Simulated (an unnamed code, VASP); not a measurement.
# BPO4 in two plane-wave programs, part 2 of 3

Aim: how closely do two programs agree when they are given the same cell, functional and k mesh? The cell is taken from a series of runs on this material, whose earlier steps may have relaxed, scaled, displaced or heated it; both programs get it as it stands.

VASP 6.6.1 and the unnamed code.

So far: Set-up; the unnamed code: dielectric response, PBEsol.

## Step 3: VASP: dielectric response, PBEsol

Level of this step: PBEsol; plane waves and PAW (B, P, O) (VASP).

The same cell, functional and mesh now go to VASP, with its own data sets.

Lines of VASP's logs that name or quote its potential files are left out.

INCAR reads:

```
SYSTEM = BPO4
PREC = Accurate
ENCUT = 520
EDIFF = 1E-08
NELM = 120
ISMEAR = 0
SIGMA = 0.01
LREAL = .FALSE.
ALGO = Normal
GGA = PS
NBANDS = 22
LORBIT = 11
LWAVE = .FALSE.
LCHARG = .FALSE.
ISIF = 2
LEPSILON = .TRUE.
LASPH = .TRUE.
GGA_COMPAT = .FALSE.
EFERMI = MIDGAP
KPAR = 2
```

POSCAR reads:

```
BPO4
1.0
   -2.1885635063      2.1885635063      3.3335897608
    2.1885635063     -2.1885635063      3.3335897608
    2.1885635063      2.1885635063     -3.3335897608
B P O
1 1 4
Direct
    0.2500000000      0.7500000000      0.5000000000
    0.0000000000      0.0000000000      0.0000000000
    0.2649072432      0.3862640173      0.3972040861
    0.6137359827      0.0109400688      0.8786432260
    0.9890599312      0.8677031571      0.6027959139
    0.1322968429      0.7350927568      0.1213567740
```

KPOINTS reads:

```
Automatic mesh
0
Gamma
6 6 6
0 0 0
```

PAW data sets: B, P and O (PBE family, release 64).

Launch:

```bash
> mpirun -np 2 vasp_std
```

Numbers of over 12 decimals in the logs are rounded to 6 here.

What it wrote:

```text
[banner, memory and clock lines left out]
running    2 mpi-ranks, on    1 nodes
 distrk:  each k-point on    1 cores,    2 groups
 distr:  one band on    1 cores,    1 groups

 POSCAR found type information on POSCAR B P O
 POSCAR found :  3 types and       6 ions
|                                                                             |
|               ----> ADVICE to this user running VASP <----                  |
|                                                                             |
|     You enforced a specific xc type in the INCAR file but a different       |
|     [... a line on the potential file left out ...]
|     I HOPE YOU KNOW WHAT YOU ARE DOING!                                     |
|                                                                             |

 LDA part: xc-table for (Slater+PW92), standard interpolation
 POSCAR, INCAR and KPOINTS ok, starting setup
 FFT: planning ... GRIDC
 FFT: planning ... GRID_SOFT
 FFT: planning ... GRID
 WAVECAR not read
 entering main loop
       N       E                     dE             d eps       ncg     rms          rms(c)
DAV:   1     0.178922516721E+03    0.17892E+03   -0.17597E+04  1584   0.136E+03
DAV:   2    -0.424460776111E+02   -0.22137E+03   -0.21410E+03  2106   0.313E+02
DAV:   3    -0.521213556815E+02   -0.96753E+01   -0.96364E+01  2010   0.685E+01
DAV:   4    -0.522133759331E+02   -0.92020E-01   -0.91970E-01  1956   0.751E+00
DAV:   5    -0.522147154850E+02   -0.13396E-02   -0.13394E-02  2016   0.893E-01    0.227E+01
DAV:   6    -0.479189652599E+02    0.42958E+01   -0.14304E+01  1950   0.261E+01    0.108E+01
DAV:   7    -0.478920024780E+02    0.26963E-01   -0.58829E-01  2010   0.514E+00    0.389E+00
DAV:   8    -0.478764618151E+02    0.15541E-01   -0.32248E-02  1974   0.155E+00    0.919E-01
DAV:   9    -0.478774264968E+02   -0.96468E-03   -0.62928E-03  1998   0.628E-01    0.212E-01
DAV:  10    -0.478778758221E+02   -0.44933E-03   -0.34291E-04  1956   0.132E-01    0.112E-01
DAV:  11    -0.478779680367E+02   -0.92215E-04   -0.68044E-05  2004   0.654E-02    0.131E-02
DAV:  12    -0.478779765587E+02   -0.85220E-05   -0.97857E-06  1944   0.221E-02    0.604E-03
DAV:  13    -0.478779772777E+02   -0.71895E-06   -0.56885E-07  2010   0.573E-03    0.498E-03
DAV:  14    -0.478779774147E+02   -0.13704E-06   -0.22842E-07  1980   0.340E-03    0.989E-04
DAV:  15    -0.478779774105E+02    0.41691E-08   -0.22316E-08  1566   0.118E-03
   1 F= -.47877977E+02 E0= -.47877977E+02  d E =0.000000E+00
 Linear response reoptimize wavefunctions to high precision
DAV:   1    -0.478779774067E+02    0.38053E-08   -0.53777E-09  1574   0.560E-04
DAV:   2    -0.478779774069E+02   -0.13733E-09   -0.51108E-10  1374   0.163E-04
DAV:   3    -0.478779774068E+02    0.54570E-10   -0.68743E-11  1242   0.609E-05
 Linear response G [H, r] |phi>, progress :
  Direction:   1
       N       E                     dE             d eps       ncg     rms
RMM:   1    -0.127964940972E+03   -0.12796E+03    0.90129E+01  3778   0.102E+02
RMM:   2    -0.115526588215E+03    0.12438E+02   -0.93659E+00  2729   0.216E+01
RMM:   3    -0.115619939137E+03   -0.93351E-01   -0.17603E-01  2841   0.252E+00
RMM:   4    -0.115622350062E+03   -0.24109E-02   -0.41560E-03  2978   0.362E-01
RMM:   5    -0.115622334850E+03    0.15212E-04   -0.33495E-04  3012   0.614E-02
RMM:   6    -0.115622326711E+03    0.81389E-05   -0.99850E-05  3022   0.112E-02
RMM:   7    -0.115622324058E+03    0.26533E-05   -0.69477E-05  3020   0.308E-03
RMM:   8    -0.115622323431E+03    0.62675E-06   -0.62116E-05  2766   0.161E-03
RMM:   9    -0.115622323432E+03   -0.66188E-09   -0.54447E-05  2281   0.138E-03
RMM:  10    -0.115622324102E+03   -0.66975E-06    0.36180E-06  1951   0.135E-03
RMM:  11    -0.115622324502E+03   -0.40024E-06    0.39703E-04  1903   0.135E-03
RMM:  12    -0.115622322716E+03    0.17858E-05   -0.17350E-04  1910   0.135E-03
 Linear response G [H, r] |phi>, progress :
  Direction:   2
       N       E                     dE             d eps       ncg     rms
RMM:   1    -0.127593181853E+03   -0.12759E+03    0.95853E+01  3748   0.102E+02
RMM:   2    -0.115330103543E+03    0.12263E+02   -0.92238E+00  2722   0.216E+01
RMM:   3    -0.115427225861E+03   -0.97122E-01   -0.16719E-01  2850   0.249E+00
RMM:   4    -0.115430124062E+03   -0.28982E-02   -0.41473E-03  2984   0.366E-01
RMM:   5    -0.115430116305E+03    0.77570E-05   -0.21055E-04  3001   0.611E-02
RMM:   6    -0.115430107597E+03    0.87083E-05    0.34328E-05  3016   0.112E-02
RMM:   7    -0.115430105013E+03    0.25840E-05    0.64370E-05  3020   0.301E-03
RMM:   8    -0.115430104520E+03    0.49312E-06    0.70283E-05  2753   0.154E-03
RMM:   9    -0.115430104436E+03    0.83816E-07    0.76063E-05  2291   0.130E-03
RMM:  10    -0.115430104084E+03    0.35196E-06    0.11346E-04  1972   0.127E-03
RMM:  11    -0.115430104797E+03   -0.71277E-06    0.26299E-04  1920   0.126E-03
RMM:  12    -0.115430106907E+03   -0.21102E-05    0.41343E-04  1923   0.126E-03
 Linear response G [H, r] |phi>, progress :
  Direction:   3
       N       E                     dE             d eps       ncg     rms
RMM:   1    -0.127825703559E+03   -0.12783E+03    0.89305E+01  3765   0.102E+02
RMM:   2    -0.115495809125E+03    0.12330E+02   -0.88211E+00  2730   0.210E+01
RMM:   3    -0.115581800795E+03   -0.85992E-01   -0.15031E-01  2831   0.239E+00
[...]
RMM:   4    -0.323802141646E+00   -0.22484E-05   -0.35467E-06  2879   0.890E-03
RMM:   5    -0.323802213689E+00   -0.72044E-07   -0.13870E-07  2831   0.165E-03
RMM:   6    -0.323802217273E+00   -0.35841E-08   -0.24097E-08  2465   0.363E-04
 change of polarisation eV/A/(eV/A) component  1 :     0.648     0.016    -0.026
 dielectric tensor                  component  1 :     2.835     0.045    -0.075
 Linear response to external field (no local field effect), progress :
  Direction:   2
       N       E                     dE             d eps       ncg     rms          rms(c)
RMM:   1    -0.315901813426E+00   -0.31590E+00   -0.87939E-01  2931   0.307E+00
RMM:   2    -0.319787104933E+00   -0.38853E-02   -0.72124E-03  2726   0.485E-01
RMM:   3    -0.319857830759E+00   -0.70726E-04   -0.10956E-04  2808   0.537E-02
RMM:   4    -0.319859829042E+00   -0.19983E-05   -0.34070E-06  2893   0.860E-03
RMM:   5    -0.319859883849E+00   -0.54807E-07   -0.17666E-07  2843   0.159E-03
RMM:   6    -0.319859885625E+00   -0.17755E-08   -0.23512E-08  2469   0.347E-04
 change of polarisation eV/A/(eV/A) component  2 :     0.016     0.640    -0.027
 dielectric tensor                  component  2 :     0.045     2.812    -0.075
 Linear response to external field (no local field effect), progress :
  Direction:   3
       N       E                     dE             d eps       ncg     rms          rms(c)
RMM:   1    -0.306889410831E+00   -0.30689E+00   -0.83015E-01  2906   0.300E+00
RMM:   2    -0.311578179032E+00   -0.46888E-02   -0.71177E-03  2739   0.487E-01
RMM:   3    -0.311658193268E+00   -0.80014E-04   -0.10814E-04  2821   0.533E-02
RMM:   4    -0.311660235972E+00   -0.20427E-05   -0.33767E-06  2892   0.856E-03
RMM:   5    -0.311660295923E+00   -0.59951E-07   -0.16787E-07  2839   0.158E-03
RMM:   6    -0.311660297999E+00   -0.20757E-08   -0.33758E-08  2447   0.347E-04
 change of polarisation eV/A/(eV/A) component  3 :    -0.026    -0.027     0.623
 dielectric tensor                  component  3 :    -0.075    -0.075     2.766
 Linear response to external field, progress :
  Direction:   1
       N       E                     dE             d eps       ncg     rms          rms(c)
RMM:   1    -0.317720027769E+00   -0.31772E+00   -0.88893E-01  9098   0.307E+00
RMM:   2    -0.321754134865E+00   -0.40341E-02   -0.73857E-03  8499   0.488E-01    0.124E+00
RMM:   3    -0.297298952687E+00    0.24455E-01   -0.77976E-02  8484   0.153E+00    0.597E-01
RMM:   4    -0.299948377150E+00   -0.26494E-02   -0.44554E-03  8998   0.452E-01    0.311E-01
RMM:   5    -0.310802488954E+00   -0.10854E-01   -0.37006E-03  8405   0.388E-01    0.469E-02
RMM:   6    -0.312536858286E+00   -0.17344E-02   -0.17913E-04  8890   0.859E-02    0.221E-02
RMM:   7    -0.312618188163E+00   -0.81330E-04   -0.60531E-05  9058   0.345E-02    0.469E-03
RMM:   8    -0.312717069471E+00   -0.98881E-04   -0.13857E-05  9069   0.862E-03    0.153E-03
RMM:   9    -0.312735779012E+00   -0.18710E-04   -0.86164E-06  9042   0.211E-03    0.540E-04
RMM:  10    -0.312735032712E+00    0.74630E-06   -0.76348E-06  9067   0.680E-04    0.163E-04
RMM:  11    -0.312737202734E+00   -0.21700E-05   -0.27759E-06  9016   0.408E-04    0.847E-05
RMM:  12    -0.312736754611E+00    0.44812E-06   -0.23143E-06  7619   0.184E-04    0.207E-05
RMM:  13    -0.312736564006E+00    0.19060E-06   -0.17789E-06  5338   0.989E-05    0.583E-06
 change of polarisation eV/A/(eV/A) component  1 :     0.577    -0.000     0.000
 dielectric tensor                  component  1 :     2.636    -0.000     0.000
 Linear response to external field, progress :
  Direction:   2
       N       E                     dE             d eps       ncg     rms          rms(c)
RMM:   1    -0.317720182191E+00   -0.31772E+00   -0.88893E-01  9098   0.307E+00
RMM:   2    -0.321754208274E+00   -0.40340E-02   -0.73916E-03  8495   0.488E-01    0.124E+00
RMM:   3    -0.297576861095E+00    0.24177E-01   -0.80781E-02  8484   0.153E+00    0.597E-01
RMM:   4    -0.299946590108E+00   -0.23697E-02   -0.44406E-03  8998   0.452E-01    0.311E-01
RMM:   5    -0.310792171608E+00   -0.10846E-01   -0.36001E-03  8400   0.388E-01    0.469E-02
RMM:   6    -0.312542818829E+00   -0.17506E-02   -0.25225E-04  8893   0.859E-02    0.221E-02
RMM:   7    -0.312612862771E+00   -0.70044E-04   -0.70011E-06  9077   0.345E-02    0.468E-03
RMM:   8    -0.312715329151E+00   -0.10247E-03    0.11604E-05  9054   0.861E-03    0.152E-03
RMM:   9    -0.312734711858E+00   -0.19383E-04    0.54495E-06  9056   0.208E-03    0.544E-04
RMM:  10    -0.312734303082E+00    0.40878E-06    0.64741E-06  9058   0.677E-04    0.158E-04
RMM:  11    -0.312736455189E+00   -0.21521E-05    0.51305E-06  8993   0.396E-04    0.858E-05
RMM:  12    -0.312736152069E+00    0.30312E-06    0.37716E-06  7579   0.178E-04    0.223E-05
RMM:  13    -0.312736063394E+00    0.88675E-07    0.21511E-06  5694   0.998E-05    0.537E-06
 change of polarisation eV/A/(eV/A) component  2 :     0.000     0.577    -0.000
 dielectric tensor                  component  2 :     0.000     2.636    -0.000
 Linear response to external field, progress :
  Direction:   3
       N       E                     dE             d eps       ncg     rms          rms(c)
RMM:   1    -0.306888556166E+00   -0.30689E+00   -0.83014E-01  5492   0.300E+00
RMM:   2    -0.311578090164E+00   -0.46895E-02   -0.71157E-03  5187   0.487E-01    0.109E+00
RMM:   3    -0.300277360008E+00    0.11301E-01   -0.22717E-02  5261   0.897E-01    0.592E-01
RMM:   4    -0.306226130819E+00   -0.59488E-02   -0.45594E-03  5390   0.442E-01    0.228E-01
RMM:   5    -0.315235464417E+00   -0.90093E-02   -0.13992E-03  5229   0.244E-01    0.423E-02
RMM:   6    -0.316816420301E+00   -0.15810E-02   -0.89546E-05  5192   0.630E-02    0.862E-03
RMM:   7    -0.316946170746E+00   -0.12975E-03   -0.63315E-06  5495   0.141E-02    0.404E-03
RMM:   8    -0.317053079370E+00   -0.10691E-03   -0.12784E-06  4996   0.705E-03    0.113E-03
RMM:   9    -0.317057903399E+00   -0.48240E-05    0.18807E-07  5570   0.193E-03    0.266E-04
RMM:  10    -0.317058355161E+00   -0.45176E-06   -0.75316E-07  5306   0.685E-04    0.660E-05
RMM:  11    -0.317056407493E+00    0.19477E-05    0.40253E-07  4697   0.175E-04    0.234E-05
RMM:  12    -0.317056440721E+00   -0.33228E-07    0.21565E-09  3762   0.120E-04    0.798E-06
 change of polarisation eV/A/(eV/A) component  3 :    -0.024    -0.009     0.585
 dielectric tensor                  component  3 :    -0.068    -0.026     2.657
 Born effective charges drift removed
```

From OUTCAR (step 3):

```text
ion  position               nearest neighbor table
   1  0.250  0.750  0.500-   3 1.47   5 1.47   4 1.47   6 1.47
   2  0.000  0.000  0.000-   6 1.54   3 1.54   5 1.54   4 1.54
   3  0.265  0.386  0.397-   1 1.47   2 1.54
   4  0.614  0.011  0.879-   1 1.47   2 1.54
   5  0.989  0.868  0.603-   1 1.47   2 1.54
   6  0.132  0.735  0.121-   1 1.47   2 1.54

  LATTYP: Found a body centered tetragonal cell.
 ALAT       =     4.3771270126
 C/A-ratio  =     1.5231862138

 Subroutine GETGRP returns: Found  4 space group operations
 (whereof  4 operations were pure point group operations)

The static configuration has the point symmetry S_4 .

 Found     36 irreducible k-points:

   k-points           NKPTS =     36   k-points in BZ     NKDIM =     36   number of bands    NBANDS=     22

   dimension x,y,z NGX =    36 NGY =   36 NGZ =   36
   dimension x,y,z NGXF=    72 NGYF=   72 NGZF=   72

   ENCUT  =  520.0 eV  38.22 Ry    6.18 a.u.   8.46  8.46  8.46*2*pi/ulx,y,z

   NELECT =      32.0000    total number of electrons

 k-points in reciprocal lattice and weights: Automatic mesh
   0.00000000  0.00000000  0.00000000       0.005
   0.16666667  0.00000000  0.00000000       0.037
   0.33333333  0.00000000  0.00000000       0.037
   0.50000000 -0.00000000  0.00000000       0.019
   0.16666667  0.16666667  0.00000000       0.037
   0.33333333  0.16666667  0.00000000       0.037
  -0.16666667 -0.33333333  0.00000000       0.037
   0.50000000  0.16666667  0.00000000       0.037
  -0.16666667  0.50000000  0.00000000       0.037
[...]
-0.33333333 -0.33333333  0.33333333       0.009
   0.50000000  0.50000000  0.50000000       0.005

 average (electrostatic) potential at core
       1 -31.1052       2 -87.9416       3 -73.0337       4 -73.0337       5 -73.0337
       6 -73.0337

  Total       -0.0259719     -0.0259719      0.0307621      0.0000001      0.0000000      0.0000000
  in kB       -0.6515146     -0.6515146      0.7716786      0.0000033      0.0000000      0.0000000
  external PRESSURE =      -0.1771169 kB  Pullay stress =       0.0000000 kB

  energy-cutoff  :      520.00
  volume of cell :       63.87
      direct lattice vectors                 reciprocal lattice vectors
    -2.188563506  2.188563506  3.333589761     0.000000000  0.228460357  0.149988462
     2.188563506 -2.188563506  3.333589761     0.228460357  0.000000000  0.149988462
     2.188563506  2.188563506 -3.333589761     0.228460357  0.228460357  0.000000000

 POSITION                                       TOTAL-FORCE (eV/Angst)
 -----------------------------------------------------------------------------------
      2.18856     -0.00000      1.66679        -0.000000      0.000000      0.000000
      0.00000      0.00000      0.00000        -0.000000     -0.000000      0.000000
      1.13490      0.60371      0.84662        -0.048257     -0.022676     -0.034396
      0.60371      3.24222     -0.84662        -0.022676      0.048257      0.034396
      1.05366      1.58485      4.18021         0.048257      0.022676     -0.034396
      1.58485     -1.05366      2.48697         0.022676     -0.048257      0.034396
 -----------------------------------------------------------------------------------
    total drift:                               -0.000000     -0.000000     -0.000000

 MACROSCOPIC STATIC DIELECTRIC TENSOR (including local field effects in DFT)
 ------------------------------------------------------
           2.635671     0.000001     0.000000
          -0.000001     2.635671     0.000000
          -0.000000     0.000000     2.657158
 ------------------------------------------------------

 PIEZOELECTRIC TENSOR (including local field effects)  for field in x, y, z        (C/m^2)
          XX          YY          ZZ          XY          YZ          ZX
  --------------------------------------------------------------------------------
  x     0.00000     0.00000     0.00000     0.00000    -0.34035    -0.04441
  y     0.00000     0.00000     0.00000     0.00000     0.04441    -0.34035
  z    -0.06576     0.06576     0.00000    -0.48242     0.00000     0.00000

 BORN EFFECTIVE CHARGES (including local field effects) (in |e|, cummulative output)
 ---------------------------------------------------------------------------------
 ion    1
    1     2.71453    -0.56311     0.00000
    2     0.56311     2.71453     0.00000
    3     0.00000     0.00000     2.83067
 ion    2
    1     3.67950     0.52227     0.00000
    2    -0.52227     3.67950     0.00000
    3     0.00000     0.00000     3.73287
 ion    3
    1    -2.13559     0.01091    -0.92003
    2    -0.00951    -1.06143     0.00631
    3    -0.89188     0.00275    -1.64089
 ion    4
    1    -1.06143     0.00951    -0.00631
    2    -0.01091    -2.13559    -0.92003
    3    -0.00275    -0.89188    -1.64089
 ion    5
    1    -2.13559     0.01091     0.92003
    2    -0.00951    -1.06143    -0.00631
    3     0.89188    -0.00275    -1.64089
 ion    6
    1    -1.06143     0.00951     0.00631
    2    -0.01091    -2.13559     0.92003
    3     0.00275     0.89188    -1.64089
```

## Step 4: Side by side

Known differences besides the potentials themselves: fixed occupations in the unnamed code, narrow Gaussian smearing in VASP; the cutoff is 420 eV in the unnamed code and 520 eV in VASP; the unnamed code makes its cores anew for this functional, VASP keeps those of its PBE data sets. Total energies have different zeros and are not compared.

Compared:

| quantity | unnamed code | VASP | difference |
| --- | --- | --- | --- |
| ε∞ xx | 2.64 | 2.64 | +0.18 % |
| ε∞ yy | 2.64 | 2.64 | +0.18 % |
| ε∞ zz | 2.66 | 2.66 | +0.20 % |
| Born charge of B1 (mean of the diagonal) (e) | 2.76 | 2.75 | +0.01 |
| Born charge of P2 (mean of the diagonal) (e) | 3.74 | 3.70 | +0.04 |
| Born charge of O3 (mean of the diagonal) (e) | -1.62 | -1.61 | -0.01 |

(Part 2 of 3 ends here.)

[Lines on the potential files, build, host, timing and source positions are cut from VASP's logs without a mark.]

[Logs are printed without paths, hosts, clocks, repeated set-up lines and the standing remarks that a program may print on its own settings, such as how far it seeks lower states.]

[Hosts, paths, dates, database ids (printed as entryN), source tags and the programs' standing remarks are cut or masked in the printed files.]

[VASP runs that did not converge can be left out without a line of their own.]
